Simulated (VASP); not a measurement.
# Cu (Copper): heat capacity and expansion from phonons, part 3 of 6

Wanted: volume, bulk modulus and heat capacity of Cu (Copper) against temperature. The start is a cell from a database of measured crystal structures.

VASP 6.6.1; PBEsol; plane waves and PAW (Cu).

So far. Step 3 (Second relaxation): Little changed from the start: no atom moved by 0.005 Å and no cell edge by 0.1 %. Step 4 (Static energy at fixed volume, volume scale 1): Little changed from the start: no atom moved by 0.005 Å and no cell edge by 0.1 %.

## Step 5: Force constants in the supercell, volume scale 1 (continued)

From OUTCAR (step 5):

```text
   k-points           NKPTS =      8   k-points in BZ     NKDIM =      8   number of bands    NBANDS=    422

   ENCUT  =  400.0 eV  29.40 Ry    5.42 a.u.  16.44 16.44 16.44*2*pi/ulx,y,z

   NELECT =     704.0000    total number of electrons

 E-fermi :   7.8954

 k-point     1 :       0.0000    0.0000    0.0000
  band No.  band energies     occupation
    ...
    347       7.6482      2.04170
    348       7.6484      2.04185
    349       7.6492      2.04230
    350       7.6492      2.04230
    351       7.6493      2.04237
    352       8.8960     -0.00000
    353       8.8975     -0.00000
    354       8.8975     -0.00000
    355       8.8997     -0.00000
    356       8.9002     -0.00000
    ...

 POSITION                                       TOTAL-FORCE (eV/Angst)
 -----------------------------------------------------------------------------------
     -0.01500      0.00000      0.00000         0.115433      0.000000      0.000000
      1.78201      1.78201      0.00000        -0.014141     -0.015743      0.000000
      3.56403      3.56403      0.00000        -0.000107     -0.000312      0.000000
      5.34604      5.34604      0.00000        -0.014821     -0.016690      0.000000
      1.78201      0.00000      1.78201        -0.014141      0.000000     -0.015743
      3.56403      1.78201      1.78201        -0.000552     -0.000270     -0.000270
      5.34604      3.56403      1.78201        -0.000182     -0.000293      0.000169
      7.12805      5.34604      1.78201         0.001734      0.000043     -0.000043
      3.56403      0.00000      3.56403        -0.000107      0.000000     -0.000312
      5.34604      1.78201      3.56403        -0.000182      0.000169     -0.000293
      7.12805      3.56403      3.56403         0.000090      0.000000      0.000000
      8.91006      5.34604      3.56403        -0.000177      0.000170     -0.000254
      5.34604      0.00000      5.34604        -0.014821      0.000000     -0.016690
      7.12805      1.78201      5.34604         0.001734     -0.000043      0.000043
      8.91006      3.56403      5.34604        -0.000177     -0.000254      0.000170
     10.69208      5.34604      5.34604        -0.000580     -0.000276     -0.000276
      0.00000      1.78201      1.78201         0.001734     -0.000043     -0.000043
      1.78201      3.56403      1.78201        -0.000177     -0.000254     -0.000170
      3.56403      5.34604      1.78201        -0.000580     -0.000276      0.000276
      5.34604      7.12805      1.78201        -0.014821      0.000000      0.016690
      1.78201      1.78201      3.56403        -0.000177     -0.000170     -0.000254
      3.56403      3.56403      3.56403         0.000242      0.000000      0.000000
      5.34604      5.34604      3.56403        -0.000182     -0.000169      0.000293
      7.12805      7.12805      3.56403         0.000351      0.000000      0.000019
[...]
-----------------------------------------------------------------------------------
    total drift:                                0.000117      0.000000      0.000000

  FREE ENERGIE OF THE ION-ELECTRON SYSTEM (eV)
  ---------------------------------------------------
  free  energy   TOTEN  =      -275.8045562936 eV

  energy  without entropy=     -275.8071855132  energy(sigma->0) =     -275.80543270

 Eigenvectors and eigenvalues of the dynamical matrix
 ----------------------------------------------------

   1 f  =    7.906361 THz    49.677130 2PiTHz  263.727807 cm-1    32.698066 meV
             X         Y         Z           dx          dy          dz
      0.000000  0.000000  0.000000     0.050298   -0.074750    0.000866
      1.782013  1.782013  0.000000     0.074750   -0.050298   -0.112762
      3.564025  3.564025  0.000000     0.050298   -0.074750    0.000866
      5.346038  5.346038  0.000000     0.074750   -0.050298   -0.112762
      1.782013  0.000000  1.782013    -0.000866   -0.112762   -0.050298
      3.564025  1.782013  1.782013     0.112762    0.000866   -0.074750
      5.346038  3.564025  1.782013    -0.000866   -0.112762   -0.050298
      7.128051  5.346038  1.782013     0.112762    0.000866   -0.074750
      3.564025  0.000000  3.564025     0.050298   -0.074750    0.000866
      5.346038  1.782013  3.564025     0.074750   -0.050298   -0.112762
      7.128051  3.564025  3.564025     0.050298   -0.074750    0.000866
      8.910064  5.346038  3.564025     0.074750   -0.050298   -0.112762
      5.346038  0.000000  5.346038    -0.000866   -0.112762   -0.050298
      7.128051  1.782013  5.346038     0.112762    0.000866   -0.074750
      8.910064  3.564025  5.346038    -0.000866   -0.112762   -0.050298
     10.692076  5.346038  5.346038     0.112762    0.000866   -0.074750
      0.000000  1.782013  1.782013    -0.112762   -0.000866    0.074750
      1.782013  3.564025  1.782013     0.000866    0.112762    0.050298
      3.564025  5.346038  1.782013    -0.112762   -0.000866    0.074750
      5.346038  7.128051  1.782013     0.000866    0.112762    0.050298
      1.782013  1.782013  3.564025    -0.074750    0.050298    0.112762
      3.564025  3.564025  3.564025    -0.050298    0.074750   -0.000866
      5.346038  5.346038  3.564025    -0.074750    0.050298    0.112762
      7.128051  7.128051  3.564025    -0.050298    0.074750   -0.000866
[...]
8.910064  8.910064 10.692076    -0.074750    0.050298    0.112762
     10.692076 10.692076 10.692076    -0.050298    0.074750   -0.000866

   2 f  =    7.906361 THz    49.677130 2PiTHz  263.727807 cm-1    32.698066 meV
             X         Y         Z           dx          dy          dz
      0.000000  0.000000  0.000000    -0.069887    0.086917   -0.021929
      1.782013  1.782013  0.000000    -0.086917    0.069887   -0.088959
      3.564025  3.564025  0.000000    -0.069887    0.086917   -0.021929
      5.346038  5.346038  0.000000    -0.086917    0.069887   -0.088959
      1.782013  0.000000  1.782013     0.021929   -0.088959    0.069887
      3.564025  1.782013  1.782013     0.088959   -0.021929    0.086917
      5.346038  3.564025  1.782013     0.021929   -0.088959    0.069887
      7.128051  5.346038  1.782013     0.088959   -0.021929    0.086917
      3.564025  0.000000  3.564025    -0.069887    0.086917   -0.021929
      5.346038  1.782013  3.564025    -0.086917    0.069887   -0.088959
      7.128051  3.564025  3.564025    -0.069887    0.086917   -0.021929
      8.910064  5.346038  3.564025    -0.086917    0.069887   -0.088959
      5.346038  0.000000  5.346038     0.021929   -0.088959    0.069887
      7.128051  1.782013  5.346038     0.088959   -0.021929    0.086917
      8.910064  3.564025  5.346038     0.021929   -0.088959    0.069887
     10.692076  5.346038  5.346038     0.088959   -0.021929    0.086917
      0.000000  1.782013  1.782013    -0.088959    0.021929   -0.086917
      1.782013  3.564025  1.782013    -0.021929    0.088959   -0.069887
      3.564025  5.346038  1.782013    -0.088959    0.021929   -0.086917
      5.346038  7.128051  1.782013    -0.021929    0.088959   -0.069887
      1.782013  1.782013  3.564025     0.086917   -0.069887    0.088959
      3.564025  3.564025  3.564025     0.069887   -0.086917    0.021929
      5.346038  5.346038  3.564025     0.086917   -0.069887    0.088959
      7.128051  7.128051  3.564025     0.069887   -0.086917    0.021929
[...]
8.910064  8.910064 10.692076    -0.056324    0.111591    0.000081
     10.692076 10.692076 10.692076    -0.056324    0.111591    0.000081

 ELASTIC MODULI CONTR FROM IONIC RELAXATION (kBar)
 Direction    XX          YY          ZZ          XY          YZ          ZX
 --------------------------------------------------------------------------------
 XX           0.0000      0.0000      0.0000      0.0000      0.0000      0.0000
 YY           0.0000      0.0000      0.0000      0.0000      0.0000      0.0000
 ZZ           0.0000      0.0000      0.0000      0.0000      0.0000      0.0000
 XY           0.0000      0.0000      0.0000      0.0000      0.0000      0.0000
 YZ           0.0000      0.0000      0.0000      0.0000      0.0000      0.0000
 ZX           0.0000      0.0000      0.0000      0.0000      0.0000      0.0000
 --------------------------------------------------------------------------------

[... 1 part as in an earlier step ...]

[... 13 further parts left out ...]
```

The last energy, forces, stress and levels in OUTCAR belong to the last displaced cell, not to the cell of POSCAR.

Numbers from this step:

```
electrons            : 704
bands                : 422
irreducible k points : 8
lowest frequency     : 5.989 cm⁻¹
highest frequency    : 263.6 cm⁻¹
zero point energy    : 32.39 meV/atom
free energy 300      : -15.57 meV/atom
```

Vibrational free energy against temperature:

```tsv
temperature (K)	vibrational free energy (meV/atom)
0	32.4
40	32.3
80	30.9
120	27.1
160	20.9
200	12.6
240	2.47
280	-9.21
320	-22.3
360	-36.5
400	-51.9
440	-68.3
480	-85.6
520	-104
560	-123
600	-142
640	-163
680	-184
720	-205
760	-227
800	-250
840	-273
880	-297
920	-321
960	-346
1000	-371
1040	-396
1080	-422
1120	-448
1160	-475
1200	-501
1240	-529
```

## Step 6: Static energy at fixed volume, volume scale 1.02

System of this step: Cu (Copper). It takes space group Fm-3m (No. 225, cubic). Conventional cell: a = 3.588 Å, b = 3.588 Å, c = 3.588 Å, α = 90.00°, β = 90.00°, γ = 90.00°. Nearest to Cu lie 12 Cu at 2.54 Å.

INCAR

```
SYSTEM = Cu
PREC = Accurate
ENCUT = 400
EDIFF = 1E-08
NELM = 100
ISMEAR = 1
SIGMA = 0.15
LREAL = .FALSE.
ALGO = Normal
GGA = PS
NBANDS = 11
LASPH = .TRUE.
LORBIT = 11
LWAVE = .FALSE.
LCHARG = .FALSE.
KPAR = 12
IBRION = 2
NSW = 30
ISIF = 4
EDIFFG = -0.002
```

POSCAR

```
Cu
1.0
    0.0000000000      1.7938144852      1.7938144852
    1.7938144852      0.0000000000      1.7938144852
    1.7938144852      1.7938144852      0.0000000000
Cu
1
Direct
    0.0000000000      0.0000000000      0.0000000000
```

KPOINTS

```
Automatic mesh
0
Gamma
16 16 16
0 0 0
```

Potentials, in the order of the species: Cu (PBE family, release 64).

Run with:

```bash
> mpirun -np 12 vasp_std
```

Log:

```text
[... set-up lines as in an earlier step ...]
 entering main loop
       N       E                     dE             d eps       ncg     rms          rms(c)
DAV:   1     0.344005641354E+02    0.34401E+02   -0.46460E+03  3537   0.139E+03
DAV:   2    -0.460492304237E+01   -0.39005E+02   -0.36298E+02  3253   0.182E+02
DAV:   3    -0.539113061364E+01   -0.78621E+00   -0.78325E+00  3643   0.330E+01
DAV:   4    -0.539590772721E+01   -0.47771E-02   -0.47766E-02  3586   0.219E+00
[...]
DAV:  12    -0.430782126351E+01    0.13215E-07   -0.12454E-08  2438   0.197E-03    0.784E-05
DAV:  13    -0.430782129331E+01   -0.29804E-07   -0.14964E-09  1985   0.465E-04    0.678E-06
DAV:  14    -0.430782129560E+01   -0.22922E-08   -0.18967E-10  1796   0.188E-04
   1 F= -.43078213E+01 E0= -.43078270E+01  d E =-.430782E+01
[...]
reached required accuracy - stopping structural energy minimisation
```

Elapsed: 2.2 s, on 12 MPI ranks of Intel Xeon 6975P-C (Granite Rapids), shared host; peak memory 1.4 GiB; 20 s of CPU time.

From OUTCAR (step 6):

```text
  Total       -0.2318679     -0.2318679     -0.2318679     -0.0000000      0.0000000     -0.0000000
  in kB      -32.1801926    -32.1801926    -32.1801926     -0.0000000      0.0000000     -0.0000000
  external PRESSURE =     -32.1801926 kB  Pullay stress =       0.0000000 kB

 POSITION                                       TOTAL-FORCE (eV/Angst)
 -----------------------------------------------------------------------------------
      0.00000      0.00000      0.00000         0.000000      0.000000      0.000000
 -----------------------------------------------------------------------------------
    total drift:                                0.000000     -0.000000      0.000000

  FREE ENERGIE OF THE ION-ELECTRON SYSTEM (eV)
  ---------------------------------------------------
  free  energy   TOTEN  =        -4.3078212956 eV

  energy  without entropy=       -4.3078382979  energy(sigma->0) =       -4.30782696

[... 2 parts as in an earlier step ...]

[... 2 further parts left out ...]
[key lines of the parts left out:]
E-fermi :   7.6366
```

Little changed from the start: no atom moved by 0.005 Å and no cell edge by 0.1 %.

## Step 7: Force constants in the supercell, volume scale 1.02

System of this step: Cu (Copper). The cell holds 64 atoms: 64 Cu. Its edges and angles: a = 10.147 Å, b = 10.147 Å, c = 10.147 Å, α = 60.0°, β = 60.0°, γ = 60.0°. It derives from Cu (Copper), repeated 4×4×4.

INCAR

```
SYSTEM = Cu
PREC = Accurate
ENCUT = 400
EDIFF = 1E-07
NELM = 100
ISMEAR = 1
SIGMA = 0.15
LREAL = Auto
ALGO = Normal
GGA = PS
LASPH = .TRUE.
LWAVE = .FALSE.
LCHARG = .FALSE.
KPAR = 12
IBRION = 6
NSW = 1
NFREE = 2
POTIM = 0.015
ISIF = 0
ADDGRID = .TRUE.
```

POSCAR

```
Cu
1.0
    0.0000000000      7.1752579408      7.1752579408
    7.1752579408      0.0000000000      7.1752579408
    7.1752579408      7.1752579408      0.0000000000
Cu
64
Direct
    0.0000000000      0.0000000000      0.0000000000
    0.0000000000      0.0000000000      0.2500000000
    0.0000000000      0.0000000000      0.5000000000
    0.0000000000      0.0000000000      0.7500000000
    0.0000000000      0.2500000000      0.0000000000
    0.0000000000      0.2500000000      0.2500000000
    0.0000000000      0.2500000000      0.5000000000
    0.0000000000      0.2500000000      0.7500000000
    0.0000000000      0.5000000000      0.0000000000
    0.0000000000      0.5000000000      0.2500000000
    0.0000000000      0.5000000000      0.5000000000
    0.0000000000      0.5000000000      0.7500000000
    0.0000000000      0.7500000000      0.0000000000
    0.0000000000      0.7500000000      0.2500000000
    0.0000000000      0.7500000000      0.5000000000
    0.0000000000      0.7500000000      0.7500000000
    0.2500000000      0.0000000000      0.0000000000
    0.2500000000      0.0000000000      0.2500000000
    0.2500000000      0.0000000000      0.5000000000
    0.2500000000      0.0000000000      0.7500000000
    0.2500000000      0.2500000000      0.0000000000
    0.2500000000      0.2500000000      0.2500000000
    0.2500000000      0.2500000000      0.5000000000
    0.2500000000      0.2500000000      0.7500000000
    0.2500000000      0.5000000000      0.0000000000
    0.2500000000      0.5000000000      0.2500000000
    0.2500000000      0.5000000000      0.5000000000
    0.2500000000      0.5000000000      0.7500000000
    0.2500000000      0.7500000000      0.0000000000
    0.2500000000      0.7500000000      0.2500000000
    0.2500000000      0.7500000000      0.5000000000
    0.2500000000      0.7500000000      0.7500000000
    0.5000000000      0.0000000000      0.0000000000
    0.5000000000      0.0000000000      0.2500000000
    0.5000000000      0.0000000000      0.5000000000
    0.5000000000      0.0000000000      0.7500000000
    0.5000000000      0.2500000000      0.0000000000
    0.5000000000      0.2500000000      0.2500000000
    0.5000000000      0.2500000000      0.5000000000
    0.5000000000      0.2500000000      0.7500000000
    0.5000000000      0.5000000000      0.0000000000
    0.5000000000      0.5000000000      0.2500000000
    0.5000000000      0.5000000000      0.5000000000
    0.5000000000      0.5000000000      0.7500000000
    0.5000000000      0.7500000000      0.0000000000
    0.5000000000      0.7500000000      0.2500000000
    0.5000000000      0.7500000000      0.5000000000
    0.5000000000      0.7500000000      0.7500000000
    0.7500000000      0.0000000000      0.0000000000
    0.7500000000      0.0000000000      0.2500000000
    0.7500000000      0.0000000000      0.5000000000
    0.7500000000      0.0000000000      0.7500000000
    0.7500000000      0.2500000000      0.0000000000
    0.7500000000      0.2500000000      0.2500000000
    0.7500000000      0.2500000000      0.5000000000
    0.7500000000      0.2500000000      0.7500000000
    0.7500000000      0.5000000000      0.0000000000
    0.7500000000      0.5000000000      0.2500000000
    0.7500000000      0.5000000000      0.5000000000
    0.7500000000      0.5000000000      0.7500000000
    0.7500000000      0.7500000000      0.0000000000
    0.7500000000      0.7500000000      0.2500000000
    0.7500000000      0.7500000000      0.5000000000
    0.7500000000      0.7500000000      0.7500000000
```

KPOINTS

```
Automatic mesh
0
Gamma
4 4 4
0 0 0
```

Run with:

```bash
> mpirun -np 12 vasp_std
```

Log:

```text
[... set-up lines as in an earlier step ...]
 entering main loop
       N       E                     dE             d eps       ncg     rms          rms(c)
DAV:   1     0.746982112792E+04    0.74698E+04   -0.22525E+05  6752   0.248E+03
DAV:   2     0.118844658767E+04   -0.62814E+04   -0.60761E+04  6752   0.595E+02
DAV:   3    -0.209539119522E+03   -0.13980E+04   -0.13027E+04  6752   0.289E+02
DAV:   4    -0.341732869780E+03   -0.13219E+03   -0.12250E+03  7096   0.118E+02
[...]
DAV:  14    -0.275738256742E+03    0.62682E-06   -0.21667E-07  5152   0.150E-03    0.114E-03
DAV:  15    -0.275738256365E+03    0.37684E-06   -0.86341E-08  3680   0.152E-03    0.646E-05
DAV:  16    -0.275738256338E+03    0.27547E-07   -0.15248E-08  3648   0.325E-04
   1 F= -.27573826E+03 E0= -.27573862E+03  d E =0.108667E-02
 Found     1 degrees of freedom:
 Finite differences POTIM= 0.01500 DOF=   1
[...]
N       E                     dE             d eps       ncg     rms          rms(c)
DAV:   1    -0.275735522447E+03    0.27339E-02   -0.12730E+00 11224   0.180E+00    0.723E-02
[...]
DAV:   9    -0.275737466292E+03    0.88607E-07   -0.10308E-06 14296   0.793E-03    0.117E-03
DAV:  10    -0.275737466245E+03    0.46668E-07   -0.12013E-07  6412   0.416E-03
   2 F= -.27573747E+03 E0= -.27573783E+03  d E =0.108648E-02
 Finite differences progress:
  Degree of freedom:   1/  1
  Displacement:        1/  2
  Total:               1/  2
[...]
N       E                     dE             d eps       ncg     rms          rms(c)
DAV:   1    -0.275730316874E+03    0.71494E-02   -0.44363E+00 11220   0.331E+00    0.150E-01
DAV:   2    -0.275738061901E+03   -0.77450E-02   -0.81477E-02 16680   0.101E+00    0.199E-01
DAV:   3    -0.275737886573E+03    0.17533E-03   -0.32978E-03 11682   0.541E-01    0.128E-01
DAV:   4    -0.275737716702E+03    0.16987E-03   -0.56559E-04 12248   0.152E-01    0.102E-01
[...]
DAV:   9    -0.275737466362E+03    0.57610E-06   -0.47011E-06 19120   0.160E-02    0.228E-03
DAV:  10    -0.275737466255E+03    0.10717E-06   -0.55380E-07 11594   0.782E-03    0.127E-03
DAV:  11    -0.275737466238E+03    0.17128E-07   -0.35209E-07  9478   0.652E-03
   3 F= -.27573747E+03 E0= -.27573783E+03  d E =0.108658E-02
 Finite differences progress:
  Degree of freedom:   1/  1
  Displacement:        2/  2
  Total:               2/  2
```

Wall time 31 min (12 MPI ranks); peak memory 39 GiB.

OUTCAR, selected parts (step 7):

```text
 POSITION                                       TOTAL-FORCE (eV/Angst)
 -----------------------------------------------------------------------------------
     -0.01500      0.00000      0.00000         0.105549      0.000000     -0.000000
      1.79381      1.79381      0.00000        -0.012849     -0.014209     -0.000000
      3.58763      3.58763      0.00000        -0.000063     -0.000241     -0.000000
      5.38144      5.38144      0.00000        -0.013492     -0.015092     -0.000000
      1.79381      0.00000      1.79381        -0.012849      0.000000     -0.014209
      3.58763      1.79381      1.79381        -0.000533     -0.000274     -0.000274
      5.38144      3.58763      1.79381        -0.000182     -0.000300      0.000169
      7.17526      5.38144      1.79381         0.001471      0.000034     -0.000034
      3.58763      0.00000      3.58763        -0.000063      0.000000     -0.000241
      5.38144      1.79381      3.58763        -0.000182      0.000169     -0.000300
      7.17526      3.58763      3.58763         0.000065      0.000000     -0.000000
      8.96907      5.38144      3.58763        -0.000173      0.000167     -0.000258
      5.38144      0.00000      5.38144        -0.013492      0.000000     -0.015092
      7.17526      1.79381      5.38144         0.001471     -0.000034      0.000034
[...]
-----------------------------------------------------------------------------------
    total drift:                               -0.000325      0.000000      0.000000

  FREE ENERGIE OF THE ION-ELECTRON SYSTEM (eV)
  ---------------------------------------------------
  free  energy   TOTEN  =      -275.7374662376 eV

  energy  without entropy=     -275.7385528151  energy(sigma->0) =     -275.73782843

[... 1 part as in an earlier step ...]

[... 2 further parts left out ...]
[key lines of the parts left out:]
E-fermi :   7.6365
```

(Part 3 of 6 ends here.)

[Lines on the potential files, build, host, timing and source positions are cut from VASP's logs without a mark.]

[Logs are printed without paths, hosts, clocks, repeated set-up lines and the standing remarks that a program may print on its own settings, such as how far it seeks lower states.]

[Hosts, paths, dates, database ids (printed as entryN), source tags and the programs' standing remarks are cut or masked in the printed files.]

[In band tables of VASP the shares of atoms and orbitals are scaled to a sum of 1 inside the atoms' spheres.]
